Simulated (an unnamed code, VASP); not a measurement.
# FeS2 (Pyrite) in two plane-wave programs

Aim: how closely do two programs agree when they are given the same cell, functional and k mesh? The cell is taken from a series of runs on this material, whose earlier steps may have relaxed, scaled, displaced or heated it; both programs get it as it stands.

Method: plane waves, with VASP 6.6.1 beside it; PBE, in the unnamed code.

## Step 1: Set-up

The cell holds 12 atoms: 4 Fe and 8 S. Cell: a = 5.417 Å, b = 5.417 Å, c = 5.417 Å, α = 90.0°, β = 90.0°, γ = 90.0°.

## Step 2: unnamed code: single point, PBE

The unnamed code runs on its default PAW (the set named soft_2) files.

A single point takes one fixed geometry, so differences don't come from the geometry; what else differs is listed under the comparison.

input.yaml

```yaml
crystal:
  lattice:
    - [5.4166, 0.0, 0.0]
    - [0.0, 5.4166, 0.0]
    - [0.0, 0.0, 5.4166]
  atoms:
    - { symbol: Fe, position: [0.9994, 0.5013, 0.5038] }
    - { symbol: Fe, position: [0.5001, 0.502, 0.0011] }
    - { symbol: Fe, position: [0.4966, 0.0001, 0.5036] }
    - { symbol: Fe, position: [0.001, 0.002, 0.003] }
    - { symbol: S, position: [0.3857, 0.1161, 0.8842] }
    - { symbol: S, position: [0.1147, 0.8856, 0.3841] }
    - { symbol: S, position: [0.8854, 0.3818, 0.1149] }
    - { symbol: S, position: [0.6151, 0.6132, 0.6137] }
    - { symbol: S, position: [0.6153, 0.8865, 0.1141] }
    - { symbol: S, position: [0.8854, 0.1157, 0.6143] }
    - { symbol: S, position: [0.1149, 0.6114, 0.8846] }
    - { symbol: S, position: [0.3857, 0.3832, 0.384] }
kpoints:
  mp_grid: { grid: [4, 4, 4] }
scf:
  occupations: { method: fermi_dirac, width: 0.05 }
hamiltonian:
  xc: pbe
  pseudopotentials: { kind: paw }
output:
  optics:
    e_range: [0, 14]
    de: 0.05
    sigma: 0.1
    nscf_kmesh: { grid: [4, 4, 4] }
    bands: { spectra_wanted_up_to: 14 }
```

Launch:

```console
> dft run input.yaml --threads 4 --pin off --max-ram 8192MiB --backend cpu --events-out ev --progress --plain --runs-dir out
```

Numbers of over 12 decimals in the logs are rounded to 6 here.

The program printed:

```text
Engine: dft, x86_64-unknown-linux-gnu
Pseudopotentials: kind: paw
Pseudopotential: Fe, paw, valence charge 16, recommended cutoff 420 eV (normal), Fe.paw
Pseudopotential: S, paw, valence charge 6, recommended cutoff 420 eV (normal), S.paw
Functional definition: PBE
  parameter kappa = 0.804
  parameter beta = 0.066725
  exchange = pbe_x(kappa = kappa, mu = beta*pi^2/3)
  correlation = pbe_c(beta = beta)
Crystal: 12 atoms, lattice volume = 158.921 Å³
Basis set: ecut = 420 eV, 3071 PW (Γ)
Bands: 68, of which v1, the nominal top of the filled ones, is band 56 counted from 1 (55 counted from 0)
Symmetry: 1 space group operations
Space group: P1 (ITA 1), of the structure as read, at distance tolerance 5.4e-5 Å
k-points: 36 of 64 (time reversal used)
Non-local potential: Fe, projectors of the file, l = 0: 3, l = 1: 2, l = 2: 3, l = 3: 1
Non-local potential: S, projectors of the file, l = 0: 2, l = 1: 2, l = 2: 2
PAW form: soft (Blöchl's): semilocal exchange-correlation on the pseudo side does not see the compensation charge
PAW one-centre angular grid: Fe, 590 points (default); XC on 64 Gauss nodes
PAW one-centre angular grid: S, 110 points (default); XC on 64 Gauss nodes
Initial density: superposition of atomic densities (neutral atoms: chi_scale 0, normalization atom), corrected by the library's trained network
Initial wavefunctions: pseudopotential atomic-orbital guess
Functional: x = pbe(κ = 0.804, μ = 0.219515), c = pbe(β = 0.066725)
SCF iter   1: F=—  HF=-25144.650902 eV  |F-HF|=—  |Δ(HF+E_count)|=         —  Δρ=3.95e-3  dr2=9.36e-3  ethr=1.77e-3  ⟨swp⟩=7.4  Hψ=9737  notcnv=0
preconditioner: auto → Resta (q_TF=auto, 2.574 Å⁻¹)  ε∞=13.2  [insulator: Δε(μ)=0.637 eV  Ē_g=7.535 eV  σ=0.050 eV  W_gap=0.99  n_scr=32 (ndim 8)  ℏωp=26.3 eV  f_vac=0.000  D(μ)=0.01/eV (n_scr^D=0)  ε∞_Penn≈13.2]
SCF iter   2: F=—  HF=-25144.645232 eV  |F-HF|=—  |Δ(HF+E_count)|=   5.67e-3  Δρ=2.10e-3  dr2=2.39e-3  ethr=8.36e-6  ⟨swp⟩=2.0  Hψ=4285  notcnv=0
SCF iter   3: F=—  HF=-25144.645991 eV  |F-HF|=—  |Δ(HF+E_count)|=   7.59e-4  Δρ=6.58e-4  dr2=5.41e-4  ethr=2.13e-6  ⟨swp⟩=2.0  Hψ=3609  notcnv=0
SCF iter   4: F=—  HF=-25144.646002 eV  |F-HF|=—  |Δ(HF+E_count)|=   1.14e-5  Δρ=2.07e-4  dr2=6.66e-5  ethr=4.83e-7  ⟨swp⟩=1.8  Hψ=2546  notcnv=0
SCF iter   5: F=—  HF=-25144.646020 eV  |F-HF|=—  |Δ(HF+E_count)|=   1.81e-5  Δρ=7.25e-5  dr2=9.01e-6  ethr=5.95e-8  ⟨swp⟩=1.5  Hψ=2481  notcnv=0
SCF iter   6: F=—  HF=-25144.646010 eV  |F-HF|=—  |Δ(HF+E_count)|=   1.04e-5  Δρ=1.56e-5  dr2=2.79e-7  ethr=8.05e-9  ⟨swp⟩=2.1  Hψ=3161  notcnv=0
SCF iter   7: F=—  HF=-25144.646010 eV  |F-HF|=—  |Δ(HF+E_count)|=   3.52e-8  Δρ=4.58e-6  dr2=2.10e-8  ethr=2.49e-10  ⟨swp⟩=2.7  Hψ=3701  notcnv=0
SCF iter   8: F=—  HF=-25144.646010 eV  |F-HF|=—  |Δ(HF+E_count)|=  5.06e-10  Δρ=1.14e-6  dr2=1.90e-9  ethr=1.87e-11  ⟨swp⟩=2.3  Hψ=3363  notcnv=0
SCF iter   9: F=—  HF=-25144.646010 eV  |F-HF|=—  |Δ(HF+E_count)|=  1.02e-10  Δρ=2.27e-7  dr2=3.90e-11  ethr=1.70e-12  ⟨swp⟩=2.0  Hψ=3446  notcnv=0
SCF iter  10: F=-25144.646010 eV  HF=-25144.646010 eV  |F-HF|=7.28e-12  |Δ(HF+E_count)|=  7.28e-12  Δρ=9.36e-8  dr2=9.56e-12  ethr=1.00e-12  ⟨swp⟩=6.6  Hψ=8195  notcnv=0
SCF 1 converged in 10 iterations: F = -25144.646010 eV  dr2 = 9.56e-12
  greatest PAW one-centre occupation: 1.000 electrons in one spin orbital (limit 2), on the Fe atom at site 0 (counted from 0), in its partial waves of l = 0
NSCF: frozen V_eff on 36 k-points
output.optics: what the bands over the 123 summed would add to eps1, eps2 and the energy-loss function is held between a lower and an upper bound (7 Lanczos steps). eps1, eps2 and their loss function (loss_summed_bands) are given on every row as the summed bands alone make them. Along an axis, on a row where the two bounds hold the loss function to about 1 % of the greater of itself and 0.5 % of |1/eps|, its cell (loss_completed) is given, with the completed eps1 and eps2 that it is formed of (a cell that is left empty reads nan in the table and null in the record). The two bounds hold it so along every axis on all 281 rows up to 14.000 eV. [rest of the remark cut]
SCF converged after 10 iterations
Free energy (F): -25144.646010 eV
Harris-Foulkes:  -25144.646010 eV  (|F-HF|=7.28e-12)
Internal energy: -25144.645707 eV  (E = F + TS)
E sigma→0 (E₀):  -25144.645859 eV
Entropy (-TS):   -0.000303 eV (-0.025 meV/atom)
Fermi energy:    13.133570 eV
--- Per-component energies (eV) ---
  E_band       = -926.928340
  E_kinetic    = 2291.654092
  E_local      = -11954.255488  (includes V_loc(G=0)·N_el)
  E_nonlocal   = 1083.292340
  E_hartree    = 5098.248262
  E_xc         = -1260.103397
  E_vxc        = -1323.692383  (∫ρ·V_xc dr)
  E_paw        = -10258.468279  (= ΣΔE_a)
  E_vpaw       = -1220.427172  (= ΣTr[D̂ρ^β])
  E_aug_tail   = 0.003444  (compensation charges beyond the density's cutoff)
  E_ewald      = -10145.016683
  E_smearing   = -0.000303  (= −TS)
  E_closure    = -0.000000  (closes the sum)
  Σ components = -25144.646010   (vs F -25144.646010, Δ=0.00e0)
--- Band table (eV; the first three rows and the last of 36) ---
  k-point 0: bands = [... 52 lower, 12.4207, 12.4228, 12.4235, 12.6872, 13.3517, 14.2842, 14.2857, 14.2886, ... 8 higher]
  k-point 1: bands = [... 52 lower, 12.4212, 12.5016, 12.5796, 12.7131, 13.8759, 14.1699, 14.3090, 14.4396, ... 8 higher]
  k-point 2: bands = [... 52 lower, 12.5810, 12.5935, 12.7135, 12.7194, 14.2549, 14.3179, 14.4370, 14.4951, ... 8 higher]
  k-point 35: bands = [... 52 lower, 12.3831, 12.3857, 12.3878, 12.3904, 14.1795, 14.1801, 14.1809, 14.1818, ... 8 higher]
```

Elapsed: 5.4 min, on 4 threads of Intel Xeon 6975P-C (Granite Rapids), shared host; peak memory 3.3 GiB.

## Step 3: VASP: single point, PBE

The same cell, functional, mesh and smearing now go to VASP, with its own data sets.

Lines of VASP's logs that name or quote its potential files are left out.

INCAR

```
PREC = Accurate ; ENCUT = 520
EDIFF = 1E-6 ; ISMEAR = -1
SIGMA = 0.05 ; LREAL = False
LASPH = True ; NELM = 60
ALGO = Normal ; ISIF = 2
LWAVE = False ; LCHARG = True
GGA = PE ; LELF = True
LVHAR = True ; NBANDS = 52
```

POSCAR

```
FeS2
1.0
    5.4166000000      0.0000000000      0.0000000000
    0.0000000000      5.4166000000      0.0000000000
    0.0000000000      0.0000000000      5.4166000000
Fe S
4 8
Direct
    0.9994000000      0.5013000000      0.5038000000
    0.5001000000      0.5020000000      0.0011000000
    0.4966000000      0.0001000000      0.5036000000
    0.0010000000      0.0020000000      0.0030000000
    0.3857000000      0.1161000000      0.8842000000
    0.1147000000      0.8856000000      0.3841000000
    0.8854000000      0.3818000000      0.1149000000
    0.6151000000      0.6132000000      0.6137000000
    0.6153000000      0.8865000000      0.1141000000
    0.8854000000      0.1157000000      0.6143000000
    0.1149000000      0.6114000000      0.8846000000
    0.3857000000      0.3832000000      0.3840000000
```

KPOINTS

```
regular mesh
0
Gamma
  4 4 4
```

PAW data sets: Fe and S (PBE family, release 64).

Launch:

```console
> mpirun -np 1 vasp_std > vasp.out
```

The program printed:

```text
[banner, memory and clock lines left out]
POSCAR found type information on POSCAR FeS
 POSCAR found :  2 types and      12 ions
 LDA part: xc-table for (Slater+PW92), standard interpolation
 POSCAR, INCAR and KPOINTS ok, starting setup
 FFT: planning ... GRIDC
 FFT: planning ... GRID_SOFT
 FFT: planning ... GRID
 WAVECAR not read
 entering main loop
N       E                     dE             d eps       ncg     rms          rms(c)
DAV:   1     0.788199465747E+03    0.78820E+03   -0.33861E+04  3744   0.161E+03
DAV:   2     0.420051211016E+02   -0.74619E+03   -0.71428E+03  3752   0.409E+02
DAV:   3    -0.695191180387E+02   -0.11152E+03   -0.10291E+03  5120   0.161E+02
DAV:   4    -0.780362629723E+02   -0.85171E+01   -0.83271E+01  5044   0.462E+01
DAV:   5    -0.782867047646E+02   -0.25044E+00   -0.24943E+00  5028   0.830E+00    0.387E+01
DAV:   6    -0.970780129171E+02   -0.18791E+02   -0.13973E+02  5504   0.128E+02    0.497E+01
DAV:   7    -0.709450510873E+02    0.26133E+02   -0.64992E+01  4752   0.133E+02    0.143E+01
DAV:   8    -0.725417748690E+02   -0.15967E+01   -0.18579E+01  4192   0.149E+01    0.874E+00
DAV:   9    -0.720963894159E+02    0.44539E+00   -0.12254E+00  5248   0.115E+01    0.323E+00
DAV:  10    -0.721189667726E+02   -0.22577E-01   -0.22027E-01  5588   0.720E+00    0.305E+00
DAV:  11    -0.720697140432E+02    0.49253E-01   -0.14995E-01  5508   0.522E+00    0.960E-01
DAV:  12    -0.720694305730E+02    0.28347E-03   -0.19320E-02  4620   0.105E+00    0.550E-01
DAV:  13    -0.720688955028E+02    0.53507E-03   -0.45976E-03  5424   0.125E+00    0.465E-01
DAV:  14    -0.720673460518E+02    0.15495E-02   -0.21230E-03  5544   0.706E-01    0.163E-01
DAV:  15    -0.720672374603E+02    0.10859E-03   -0.56764E-04  5456   0.160E-01    0.680E-02
DAV:  16    -0.720672435949E+02   -0.61346E-05   -0.87991E-05  5284   0.169E-01    0.641E-02
DAV:  17    -0.720672326215E+02    0.10973E-04   -0.27386E-05  5268   0.105E-01    0.310E-02
DAV:  18    -0.720672317127E+02    0.90876E-06   -0.52654E-06  4224   0.183E-02
   1 F= -.72067232E+02 E0= -.72067108E+02  d E =-.248048E-03
```

(Part 1 of 2 ends here.)

[Lines on the potential files, build, host, timing and source positions are cut from VASP's logs without a mark.]

[Logs are printed without paths, hosts, clocks, repeated set-up lines and the standing remarks that a program may print on its own settings, such as how far it seeks lower states.]

[Hosts, paths, dates, database ids (printed as entryN), source tags and the programs' standing remarks are cut or masked in the printed files.]

[VASP runs that did not converge can be left out without a line of their own.]
